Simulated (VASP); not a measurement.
# Which magnetic order does MoPO5 take?, part 2 of 2

Aim: compare collinear orders of MoPO5. The start is a computed cell from the Materials Project.

VASP 6.6.1, plane waves and PAW; the level of theory is named at each step.

Still holding for the runs below: The magnetic state follows from one typed start and may not be the lowest.

So far. Step 2 (Magnetic order, start order ferro): The largest moment at the end is 0.88 μB, and the moments of the cell sum to 2.00 μB.

### 3. Magnetic order, start order antiferro

This step: PBE, DFT+U (Mo d 2 eV), spin-polarised, from moments of both signs; plane waves and PAW (Mo_sv, P, O) (VASP 6.6.1).

The input, INCAR:

```
SYSTEM = MoPO5
PREC = Normal
ENCUT = 480
EDIFF = 1E-06
NELM = 150
ISMEAR = -1
SIGMA = 0.1
LREAL = .FALSE.
ALGO = Normal
GGA = PE
NBANDS = 61
ISPIN = 2
MAGMOM = 2 -2 0 0 0 0 0 0 0 0 0 0 0 0
LDAU = .TRUE.
LDAUTYPE = 2
LDAUL = 2 -1 -1
LDAUU = 2 0 0
LDAUJ = 0 0 0
LDAUPRINT = 1
LASPH = .TRUE.
LMAXMIX = 4
LORBIT = 11
LWAVE = .FALSE.
LCHARG = .TRUE.
KPAR = 4
AMIX = 0.2
BMIX = 1E-04
AMIX_MAG = 0.8
BMIX_MAG = 1E-04
```

The input, POSCAR:

```
MoPO5
1.0
    6.2061305200      0.0000000000      0.0000000000
    0.0000000000      6.2061305200      0.0000000000
    0.0000000000      0.0000000000      4.2141989400
Mo P O
2 2 10
Direct
    0.0000000000      0.5000000000      0.8053726400
    0.5000000000      0.0000000000      0.1946273600
    0.5000000000      0.5000000000      0.5000000000
    0.0000000000      0.0000000000      0.5000000000
    0.6929131800      0.5558623400      0.7094239900
    0.0558623400      0.8070868200      0.7094239900
    0.9441376600      0.1929131800      0.7094239900
    0.3070868200      0.4441376600      0.7094239900
    0.5000000000      0.0000000000      0.7968613400
    0.0000000000      0.5000000000      0.2031386600
    0.1929131800      0.0558623400      0.2905760100
    0.5558623400      0.3070868200      0.2905760100
    0.4441376600      0.6929131800      0.2905760100
    0.8070868200      0.9441376600      0.2905760100
```

The input, KPOINTS:

```
Automatic mesh
0
Gamma
6 6 6
0 0 0
```

The projector-augmented-wave data sets are Mo_sv, P and O (PBE family, release 64).

Launch:

```sh
> mpirun -np 4 vasp_std
```

What it wrote:

```text
[... set-up lines as in an earlier step ...]
 entering main loop
       N       E                     dE             d eps       ncg     rms          rms(c)
DAV:   1     0.796671422125E+03    0.79667E+03   -0.56075E+04 11368   0.149E+03
DAV:   2    -0.806094115917E+02   -0.87728E+03   -0.85247E+03 12825   0.402E+02
DAV:   3    -0.126614528712E+03   -0.46005E+02   -0.45622E+02 12537   0.962E+01
DAV:   4    -0.127293243445E+03   -0.67871E+00   -0.67602E+00 12904   0.120E+01
DAV:   5    -0.127307916775E+03   -0.14673E-01   -0.14661E-01 12426   0.162E+00    0.800E+01
DAV:   6    -0.109301594219E+03    0.18006E+02   -0.30924E+01 11935   0.288E+01    0.443E+01
DAV:   7    -0.106799934674E+03    0.25017E+01   -0.15839E+01 12070   0.195E+01    0.218E+01
DAV:   8    -0.106720826634E+03    0.79108E-01   -0.18667E+00 11964   0.751E+00    0.146E+01
DAV:   9    -0.106906609472E+03   -0.18578E+00   -0.71663E-01 11675   0.568E+00    0.589E+00
DAV:  10    -0.106640686623E+03    0.26592E+00   -0.56219E-01 11625   0.464E+00    0.196E+00
DAV:  11    -0.106635391112E+03    0.52955E-02   -0.10257E-01 11664   0.170E+00    0.820E-01
DAV:  12    -0.106635356938E+03    0.34174E-04   -0.82229E-03 11670   0.467E-01    0.451E-01
DAV:  13    -0.106634711468E+03    0.64547E-03   -0.30063E-03 12312   0.346E-01    0.203E-01
DAV:  14    -0.106634712483E+03   -0.10150E-05   -0.12013E-03 12322   0.145E-01    0.777E-02
DAV:  15    -0.106634664576E+03    0.47907E-04   -0.20686E-04 12096   0.946E-02    0.353E-02
DAV:  16    -0.106634668813E+03   -0.42371E-05   -0.19188E-05 11914   0.206E-02    0.211E-02
DAV:  17    -0.106634668330E+03    0.48357E-06   -0.93704E-06 10936   0.143E-02
   1 F= -.10663467E+03 E0= -.10663453E+03  d E =-.280651E-03  mag=    -0.0000
```

Elapsed: 2.8 min, on 4 MPI ranks of AMD EPYC 7R43, shared host; peak memory 2.2 GiB; 11 min of CPU time.

Parts of OUTCAR (step 3):

```text
 Found     44 irreducible k-points:

   NELECT =      98.0000    total number of electrons

atom =   1  type =  1  l = 2

 onsite density matrix

spin component  1

  0.8549 -0.0000  0.0000 -0.0000  0.1613
 -0.0000  0.3215  0.0000 -0.0000  0.0000
  0.0000  0.0000  0.4791  0.0000  0.0000
 -0.0000 -0.0000  0.0000  0.3215  0.0000
  0.1613  0.0000  0.0000  0.0000  0.3685

spin component  2

  0.1502  0.0000 -0.0000  0.0000 -0.0338
  0.0000  0.2889  0.0000  0.0000 -0.0000
 -0.0000  0.0000  0.4586 -0.0000  0.0000
  0.0000  0.0000 -0.0000  0.2889  0.0000
 -0.0338 -0.0000  0.0000  0.0000  0.3037

 occupancies and eigenvectors

  o =  0.1431  v =  0.0000  0.0000  0.0000  0.0000  0.0000 -0.9786  0.0000 -0.0000  0.0000 -0.2059      0.0000  0.0000  0.0000  0.0000  0.0000  0.0000  0.0000  0.0000  0.0000  0.0000
  o =  0.2889  v =  0.0000  0.0000  0.0000  0.0000  0.0000  0.0000 -0.0000  0.0000  1.0000  0.0000      0.0000  0.0000  0.0000  0.0000  0.0000  0.0000  0.0000  0.0000  0.0000  0.0000
  o =  0.2889  v =  0.0000  0.0000  0.0000  0.0000  0.0000  0.0000  1.0000 -0.0000  0.0000  0.0000      0.0000  0.0000  0.0000  0.0000  0.0000  0.0000  0.0000  0.0000  0.0000  0.0000
  o =  0.3109  v =  0.0000  0.0000  0.0000  0.0000  0.0000 -0.2059  0.0000  0.0000 -0.0000  0.9786      0.0000  0.0000  0.0000  0.0000  0.0000  0.0000  0.0000  0.0000  0.0000  0.0000
  o =  0.3198  v =  0.2886  0.0000 -0.0000  0.0000 -0.9574  0.0000  0.0000  0.0000  0.0000  0.0000      0.0000  0.0000  0.0000  0.0000  0.0000  0.0000  0.0000  0.0000  0.0000  0.0000
  o =  0.3215  v =  0.0000 -0.0000 -0.0000  1.0000  0.0000  0.0000  0.0000  0.0000  0.0000  0.0000      0.0000  0.0000  0.0000  0.0000  0.0000  0.0000  0.0000  0.0000  0.0000  0.0000
  o =  0.3215  v =  0.0000  1.0000 -0.0000  0.0000  0.0000  0.0000  0.0000  0.0000  0.0000  0.0000      0.0000  0.0000  0.0000  0.0000  0.0000  0.0000  0.0000  0.0000  0.0000  0.0000
  o =  0.4586  v =  0.0000  0.0000  0.0000  0.0000  0.0000  0.0000  0.0000  1.0000 -0.0000  0.0000      0.0000  0.0000  0.0000  0.0000  0.0000  0.0000  0.0000  0.0000  0.0000  0.0000
  o =  0.4791  v =  0.0000  0.0000  1.0000  0.0000  0.0000  0.0000  0.0000  0.0000  0.0000  0.0000      0.0000  0.0000  0.0000  0.0000  0.0000  0.0000  0.0000  0.0000  0.0000  0.0000
  o =  0.9035  v = -0.9574  0.0000 -0.0000  0.0000 -0.2886  0.0000  0.0000  0.0000  0.0000  0.0000      0.0000  0.0000  0.0000  0.0000  0.0000  0.0000  0.0000  0.0000  0.0000  0.0000

atom =   2  type =  1  l = 2

 onsite density matrix

spin component  1

  0.1502  0.0000  0.0000 -0.0000 -0.0338
  0.0000  0.2889 -0.0000  0.0000 -0.0000
  0.0000 -0.0000  0.4586 -0.0000 -0.0000
 -0.0000  0.0000 -0.0000  0.2889  0.0000
 -0.0338 -0.0000 -0.0000  0.0000  0.3037

spin component  2

  0.8549  0.0000  0.0000 -0.0000  0.1613
  0.0000  0.3215 -0.0000  0.0000  0.0000
  0.0000 -0.0000  0.4791  0.0000 -0.0000
 -0.0000  0.0000  0.0000  0.3215  0.0000
  0.1613  0.0000 -0.0000  0.0000  0.3685

 occupancies and eigenvectors

  o =  0.1431  v = -0.9786  0.0000  0.0000 -0.0000 -0.2059  0.0000  0.0000  0.0000  0.0000  0.0000      0.0000  0.0000  0.0000  0.0000  0.0000  0.0000  0.0000  0.0000  0.0000  0.0000
  o =  0.2889  v =  0.0000 -0.0000  0.0000  1.0000 -0.0000  0.0000  0.0000  0.0000  0.0000  0.0000      0.0000  0.0000  0.0000  0.0000  0.0000  0.0000  0.0000  0.0000  0.0000  0.0000
  o =  0.2889  v =  0.0000  1.0000  0.0000  0.0000  0.0000  0.0000  0.0000  0.0000  0.0000  0.0000      0.0000  0.0000  0.0000  0.0000  0.0000  0.0000  0.0000  0.0000  0.0000  0.0000
  o =  0.3109  v = -0.2059  0.0000  0.0000  0.0000  0.9786  0.0000  0.0000  0.0000  0.0000  0.0000      0.0000  0.0000  0.0000  0.0000  0.0000  0.0000  0.0000  0.0000  0.0000  0.0000
  o =  0.3198  v =  0.0000  0.0000  0.0000  0.0000  0.0000 -0.2886  0.0000  0.0000 -0.0000  0.9574      0.0000  0.0000  0.0000  0.0000  0.0000  0.0000  0.0000  0.0000  0.0000  0.0000
  o =  0.3215  v =  0.0000  0.0000  0.0000  0.0000  0.0000  0.0000 -0.0000 -0.0000  1.0000  0.0000      0.0000  0.0000  0.0000  0.0000  0.0000  0.0000  0.0000  0.0000  0.0000  0.0000
  o =  0.3215  v =  0.0000  0.0000  0.0000  0.0000  0.0000  0.0000 -1.0000 -0.0000 -0.0000  0.0000      0.0000  0.0000  0.0000  0.0000  0.0000  0.0000  0.0000  0.0000  0.0000  0.0000
  o =  0.4586  v =  0.0000 -0.0000  1.0000 -0.0000  0.0000  0.0000  0.0000  0.0000  0.0000  0.0000      0.0000  0.0000  0.0000  0.0000  0.0000  0.0000  0.0000  0.0000  0.0000  0.0000
  o =  0.4791  v =  0.0000  0.0000  0.0000  0.0000  0.0000  0.0000 -0.0000  1.0000  0.0000 -0.0000      0.0000  0.0000  0.0000  0.0000  0.0000  0.0000  0.0000  0.0000  0.0000  0.0000
  o =  0.9035  v =  0.0000  0.0000  0.0000  0.0000  0.0000 -0.9574  0.0000  0.0000  0.0000 -0.2886      0.0000  0.0000  0.0000  0.0000  0.0000  0.0000  0.0000  0.0000  0.0000  0.0000

 E-fermi :   5.3374

 spin component 1
 k-point     1 :       0.0000    0.0000    0.0000
  band No.  band energies     occupation
    ...
     45       1.8750      1.00000
     46       2.0151      1.00000
     47       2.0151      1.00000
     48       2.5986      1.00000
     49       4.3212      0.99996
     50       6.5490      0.00001
     51       6.5490      0.00001
     52       6.6093      0.00000
     53       6.9022      0.00000
     54       6.9022      0.00000
    ...

 k-point     2 :       0.1667    0.0000    0.0000
  band No.  band energies     occupation
    ...
     45       1.8662      1.00000
     46       1.9812      1.00000
     47       2.0365      1.00000
     48       2.5929      1.00000
     49       4.3430      0.99995
     50       6.4392      0.00002
     51       6.5412      0.00001
     52       6.5765      0.00000
     53       6.8601      0.00000
     54       6.8977      0.00000
    ...

 k-point     3 :       0.3333    0.0000    0.0000
  band No.  band energies     occupation
    ...
     45       1.8926      1.00000
     46       1.9470      1.00000
     47       2.1384      1.00000
     48       2.5318      1.00000
     49       4.3937      0.99992
     50       6.2222      0.00014
     51       6.5003      0.00001
     52       6.5416      0.00001
     53       6.7659      0.00000
     54       6.8922      0.00000
    ...

 k-point     4 :       0.5000    0.0000    0.0000
  band No.  band energies     occupation
    ...
     45       1.9237      1.00000
     46       1.9402      1.00000
     47       2.3300      1.00000
     48       2.3805      1.00000
     49       4.4238      0.99989
     50       6.1123      0.00043
     51       6.4813      0.00001
     52       6.5250      0.00001
     53       6.7142      0.00000
     54       6.8898      0.00000
    ...

  Total        6.9709307      6.9709307      9.2087201      0.0000023      0.0000000      0.0000000
  in kB       68.8088827     68.8088827     90.8977247      0.0000229      0.0000000      0.0000000
  external PRESSURE =      76.1718301 kB  Pullay stress =       0.0000000 kB

 POSITION                                       TOTAL-FORCE (eV/Angst)
 -----------------------------------------------------------------------------------
      0.00000      3.10307      3.39400         0.000000      0.000000     -0.898119
      3.10307      0.00000      0.82020         0.000000      0.000000      0.898119
      3.10307      3.10307      2.10710         0.000000      0.000000      0.000000
      0.00000      0.00000      2.10710         0.000000     -0.000000      0.000000
      4.30031      3.44975      2.98965         0.230643      0.172533      0.315654
      0.34669      5.00889      2.98965         0.172533     -0.230643      0.315654
      5.85944      1.19724      2.98965        -0.172533      0.230643      0.315654
      1.90582      2.75638      2.98965        -0.230643     -0.172533      0.315654
      3.10307      0.00000      3.35813         0.000000      0.000000     -1.022106
      0.00000      3.10307      0.85607         0.000000      0.000000      1.022106
      1.19724      0.34669      1.22455         0.230643      0.172533     -0.315654
      3.44975      1.90582      1.22455         0.172533     -0.230643     -0.315654
      2.75638      4.30031      1.22455        -0.172533      0.230643     -0.315654
      5.00889      5.85944      1.22455        -0.230643     -0.172533     -0.315654
 -----------------------------------------------------------------------------------
    total drift:                                0.000000      0.000000      0.000000

  FREE ENERGIE OF THE ION-ELECTRON SYSTEM (eV)
  ---------------------------------------------------
  free  energy   TOTEN  =      -106.6346683297 eV

  energy  without entropy=     -106.6343876785  energy(sigma->0) =     -106.63452800

 total charge
# of ion       s       p       d       tot
------------------------------------------
    1        2.353   6.295   3.773  12.421
    2        2.353   6.295   3.773  12.421
    3        0.905   1.531   0.000   2.436
    4        0.905   1.531   0.000   2.436
    5        1.567   3.634   0.000   5.200
    6        1.567   3.634   0.000   5.200
    7        1.567   3.634   0.000   5.200
    8        1.567   3.634   0.000   5.200
    9        1.607   3.429   0.000   5.036
   10        1.607   3.429   0.000   5.036
   11        1.567   3.634   0.000   5.200
   12        1.567   3.634   0.000   5.200
   13        1.567   3.634   0.000   5.200
   14        1.567   3.634   0.000   5.200
--------------------------------------------------
tot         22.264  51.580   7.546  81.391

 magnetization (x)
# of ion       s       p       d       tot
------------------------------------------
    1        0.006   0.006   0.852   0.864
    2       -0.006  -0.006  -0.852  -0.864
    3        0.000   0.000   0.000   0.000
    4        0.000   0.000   0.000   0.000
    5       -0.000   0.016   0.000   0.016
    6       -0.000   0.016   0.000   0.016
    7       -0.000   0.016   0.000   0.016
    8       -0.000   0.016   0.000   0.016
    9        0.001   0.052   0.000   0.053
   10       -0.001  -0.052   0.000  -0.053
   11        0.000  -0.016   0.000  -0.016
   12        0.000  -0.016   0.000  -0.016
   13        0.000  -0.016   0.000  -0.016
   14        0.000  -0.016   0.000  -0.016
--------------------------------------------------
tot          0.000   0.000   0.000   0.000

[... 9 parts as in an earlier step ...]

[... 4 further parts left out ...]
```

Numbers from this step:

| Property | Result |
| --- | --- |
| free energy (TOTEN) | -106.6347 eV |
| energy at zero smearing | -106.6345 eV |
| Fermi energy | 5.337 eV |
| gap on the k-mesh | 1.689 eV |
| least direct gap on the k-mesh | 1.689 eV |

Spin moment in the PAW sphere by atom:

```csv
atom,spin moment in the PAW sphere (μB)
Mo1,0.864
Mo2,-0.864
P3,0.000
P4,0.000
O5,0.016
O6,0.016
O7,0.016
O8,0.016
O9,0.053
O10,-0.053
O11,-0.016
O12,-0.016
O13,-0.016
O14,-0.016
```

Force by atom:

```csv
atom,x (eV/Å),y (eV/Å),z (eV/Å),size
Mo1,0.00,0.00,-0.90,0.90
Mo2,0.00,0.00,0.90,0.90
P3,0.00,0.00,0.00,0.00
P4,0.00,0.00,0.00,0.00
O5,0.23,0.17,0.32,0.43
O6,0.17,-0.23,0.32,0.43
O7,-0.17,0.23,0.32,0.43
O8,-0.23,-0.17,0.32,0.43
O9,0.00,0.00,-1.02,1.02
O10,0.00,0.00,1.02,1.02
O11,0.23,0.17,-0.32,0.43
O12,0.17,-0.23,-0.32,0.43
O13,-0.17,0.23,-0.32,0.43
O14,-0.23,-0.17,-0.32,0.43
```

Spin density in the ac plane at fractional y = 0.000, with atoms of Mo and P and O within 0.2 Å of it.

Values in e/Å³, 6 rows by 16 columns, each cell a mean:
```
 0.00  0.00  0.00  0.00  0.00  0.00  0.01  0.03  0.04  0.02  0.00  0.00  0.00  0.00  0.00  0.00
 0.00  0.00  0.00  0.00  0.00  0.00  0.01  0.04  0.05  0.02  0.00  0.00  0.00  0.00  0.00  0.00
 0.00  0.00  0.00  0.00  0.00  0.00  0.00  0.00  0.00  0.00  0.00  0.00  0.00  0.00  0.00  0.00
 0.00 -0.01 -0.02 -0.01  0.00  0.00 -0.01  0.00  0.00  0.00 -0.01  0.00  0.00 -0.02 -0.01 -0.01
 0.00 -0.01 -0.02 -0.02  0.00 -0.01 -0.03 -0.23 -0.29 -0.12 -0.01  0.00  0.00 -0.03 -0.01  0.00
 0.00  0.00  0.00  0.00  0.00 -0.01 -0.01 -0.04 -0.05 -0.02 -0.01  0.00  0.00  0.00  0.00  0.00
```
Columns run along a (6.2 Å), rows up along c (4.2 Å). Atoms in or near the plane, at fractional coordinates: Mo at (0.50, 0.19), P at (0.00, 0.50), O at (0.50, 0.80).

Valence density in the ac plane at fractional y = 0.000, with atoms of Mo and P and O within 0.2 Å of it. It is the smooth field of the valence electrons, not physical close to the nuclei.

Ten even steps from '_' (-0.2 e/Å³) to '@' (7.3 e/Å³), each cell a mean:
```
______________::----..____________
____________..==@@##::____________
______________==@@##::____________
______________..--::______________
__________________________________
__......__________________......__
__..----::..__..::..____..----::..
__..==**==....==##**::..::++++::..
____::==::..::**@@@@==....----..__
______..____..++%%##--____..______
______________::--::..____________
```
Columns run along a (6.2 Å), rows up along c (4.2 Å). Atoms in or near the plane, at fractional coordinates: Mo at (0.50, 0.19), P at (0.00, 0.50), O at (0.50, 0.80).

The largest moment at the end is 0.86 μB, and the moments of the cell sum to 0.00 μB.

### 4. Summary

This step: collinear magnetic orders, PBE, DFT+U (Mo d 2 eV); plane waves and PAW (VASP 6.6.1).

This step runs nothing: it gathers the runs above.

This step gave:

* mean moment in the lowest run: 0.864 μB

Orders, by row:

```csv
order,signs,energy above the lowest (meV/magnetic atom),total moment (μB),mean moment on carriers (μB),gap on the mesh (eV),"signs at the end, of the atoms given a moment"
ferro,++,1.55,2,0.879,1.449,++
antiferro,+-,0,0,0.864,1.688,+-
```

### 5. Results

- lowest order: antiferro
- mean moment in the lowest run: 0.864 μB

In words: The lowest run started as antiferro and holds 0.86 μB on average over the atoms that were given a moment; the next state, from ferro, lies 1.6 meV a magnetic atom higher. It ends with the signs +- and a net moment of 0.00 μB a cell: opposed moments that cancel. The cell was not relaxed for each state; their pressures run from 7.6 to 7.7 GPa, which can move the order. Only these collinear orders were tried, and their comparison leaves spin-orbit coupling out.

[Lines on the potential files, build, host, timing and source positions are cut from VASP's logs without a mark.]

[Logs are printed without paths, hosts, clocks, repeated set-up lines and the standing remarks that a program may print on its own settings, such as how far it seeks lower states.]

[Hosts, paths, dates, database ids (printed as entryN), source tags and the programs' standing remarks are cut or masked in the printed files.]

[Runs that stopped without an error message from VASP are left out.]

[In band tables of VASP the shares of atoms and orbitals are scaled to a sum of 1 inside the atoms' spheres.]
